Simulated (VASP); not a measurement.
# Cu, band structure: which settings are enough?

Cu, Fm-3m (no. 225), 1 atom in the cell. LAK; PAW potentials Cu (PBE set). VASP 6.6.1.

Wanted: band energies at the path's corners within 0.02 eV.

What the run is for: bands; Accuracy asked: standard; Route: KPOINTS_OPT.

Band energies at the path's corners: counted from the Fermi level of the mesh, whose own shifts they hold.

POSCAR:
```
Cu
1.0
    0.0000000000      1.8075000000      1.8075000000
    1.8075000000      0.0000000000      1.8075000000
    1.8075000000      1.8075000000      0.0000000000
Cu
1
Direct
    0.0000000000      0.0000000000      0.0000000000
```

The series start from Plane-wave cutoff (eV): 340; Smearing width (eV): 0.07; k-point mesh: 14 × 14 × 14; Electronic threshold (eV): 1e-6; Precision mode (PREC): Accurate; Bands in all (NBANDS): 20; Aspherical gradient terms in the spheres (LASPH): yes; Highest l that the mixer handles (LMAXMIX): 4. Each series keeps the choices made before it, and each single choice may use up half of a tolerance.

## Plane-wave cutoff (eV)

| Plane-wave cutoff (eV) | Band energies at the path's corners, largest deviation (eV) | Time (s) |
|---|---|---|
| 240 | 0.122 | 21 |
| 300 | 0.024 | 20 |
| 340 | 0.014 | 26 |
| 380 | 0.012 | 26 |
| 470 | 0.019 | 66 |
| 590 (reference) | 0.000 | 80 |

Chosen: 590; the next looser run is off by more than half of the tolerance, so convergence isn't shown beyond this value.

## Smearing width (eV)

| Smearing width (eV) | Band energies at the path's corners, largest deviation (eV) | Time (s) |
|---|---|---|
| 0.3 | 0.005 | 80 |
| 0.2 | 0.018 | 80 |
| 0.15 | 0.022 | 80 |
| 0.1 | 0.020 | 80 |
| 0.07 | 0.017 | 80 |
| 0.04 (reference) | 0.000 | 80 |

Chosen: 0.04; the next looser run is off by more than half of the tolerance, so convergence isn't shown beyond this value.

These runs use the 14 × 14 × 14 mesh.

## k-point mesh

| k-point mesh | Band energies at the path's corners, largest deviation (eV) | Time (s) |
|---|---|---|
| 6 × 6 × 6 | 0.130 | 34 |
| 7 × 7 × 7 | 0.246 | 36 |
| 9 × 9 × 9 | 0.124 | 45 |
| 11 × 11 × 11 | 0.138 | 56 |
| 14 × 14 × 14 | 0.082 | 80 |
| 17 × 17 × 17 | 0.065 | 119 |
| 21 × 21 × 21 (reference) | 0.000 | 178 |

Chosen: 21 × 21 × 21; the next looser run is off by more than half of the tolerance, so convergence isn't shown beyond this value.

## Electronic threshold (eV)

| Electronic threshold (eV) | Band energies at the path's corners, largest deviation (eV) | Time (s) |
|---|---|---|
| 0.001 | 0.008 | 122 |
| 0.0001 | 0.002 | 140 |
| 1e-5 | 0.000 | 160 |
| 1e-6 | 0.000 | 178 |
| 1e-7 (reference) | 0.000 | 238 |

Chosen: 0.001, the loosest value from which every tighter one stays within half of the tolerance.

## Precision mode (PREC)

| Precision mode (PREC) | Band energies at the path's corners, largest deviation (eV) | Time (s) |
|---|---|---|
| SingleN | 0.020 | 47 |
| Normal | 0.006 | 43 |
| Accurate (reference) | 0.000 | 122 |

Chosen: Normal.

## Bands in all (NBANDS)

| Bands in all (NBANDS) | Band energies at the path's corners, largest deviation (eV) | Time (s) |
|---|---|---|
| 11 | 0.004 | 24 |
| 12 | 0.004 | 26 |
| 13 | 0.004 | 28 |
| 15 | 0.004 | 32 |
| 20 | 0.004 | 43 |
| 30 (reference) | 0.000 | 64 |

Chosen: 11.

## Aspherical gradient terms in the spheres (LASPH)

| Aspherical gradient terms in the spheres (LASPH) | Band energies at the path's corners, largest deviation (eV) | Time (s) |
|---|---|---|
| no | 0.050 | 21 |
| yes (reference) | 0.000 | 24 |

Chosen: yes; the one before it in the list is off by more than half of the tolerance.

## Highest l that the mixer handles (LMAXMIX)

| Highest l that the mixer handles (LMAXMIX) | Band energies at the path's corners, largest deviation (eV) | Time (s) |
|---|---|---|
| 2 | 0.001 | 24 |
| 4 | 0.000 | 24 |
| 6 (reference) | 0.000 | 24 |

Chosen: 2.

## All choices together

| Input | Band energies at the path's corners, largest deviation (eV) | Time (s) |
|---|---|---|
| the program's defaults (naive) | 0.244 | 3.2 |
| chosen settings | 0.008 | 24 |
| reference settings throughout | 0.000 | 338 |

The chosen settings stay within the tolerance of the reference run, but the reference itself isn't shown to be converged in: Plane-wave cutoff (eV), Smearing width (eV), k-point mesh.

## The input

INCAR:
```
METAGGA = LAK ; ISMEAR = 0
SIGMA = 0.04 ; LWAVE = F
LCHARG = F ; NBANDS = 11
PREC = Normal ; LASPH = T
LREAL = F ; ALGO = Normal
EDIFF = 0.001 ; NELM = 120
GGA_COMPAT = F ; ENCUT = 590
LMAXMIX = 2 ; LMIXTAU = T
```

KPOINTS:
```
Automatic mesh
0
Gamma
  21 21 21
  0 0 0
```

KPOINTS_OPT:
```
path GXWKGLUWLK,UX
12
line-mode
reciprocal
 0.0000000000  0.0000000000  0.0000000000  G
 0.5000000000  0.0000000000  0.5000000000  X

 0.5000000000  0.0000000000  0.5000000000  X
 0.5000000000  0.2500000000  0.7500000000  W

 0.5000000000  0.2500000000  0.7500000000  W
 0.3750000000  0.3750000000  0.7500000000  K

 0.3750000000  0.3750000000  0.7500000000  K
 0.0000000000  0.0000000000  0.0000000000  G

 0.0000000000  0.0000000000  0.0000000000  G
 0.5000000000  0.5000000000  0.5000000000  L

 0.5000000000  0.5000000000  0.5000000000  L
 0.6250000000  0.2500000000  0.6250000000  U

 0.6250000000  0.2500000000  0.6250000000  U
 0.5000000000  0.2500000000  0.7500000000  W

 0.5000000000  0.2500000000  0.7500000000  W
 0.5000000000  0.5000000000  0.5000000000  L

 0.5000000000  0.5000000000  0.5000000000  L
 0.3750000000  0.3750000000  0.7500000000  K

 0.6250000000  0.2500000000  0.6250000000  U
 0.5000000000  0.0000000000  0.5000000000  X
```

Commands:
```
cat potpaw_PBE.64/Cu/POTCAR > POTCAR
mpirun -np 1 vasp_std > vasp.out
```

The chosen input took VASP 6.6.1 24 s on 1 core (Intel Xeon 6975P-C (Granite Rapids)), a shared host.

## An input that fails: fixed density asked without a density file (and a path of k points in place of the mesh)

VASP's message: ERROR: charge density could not be read from file CHGCAR for ICHARG>10.

Changes against the starting input:
```
- NELM = 120
+ NELM = 73
+ ICHARG = 11
```
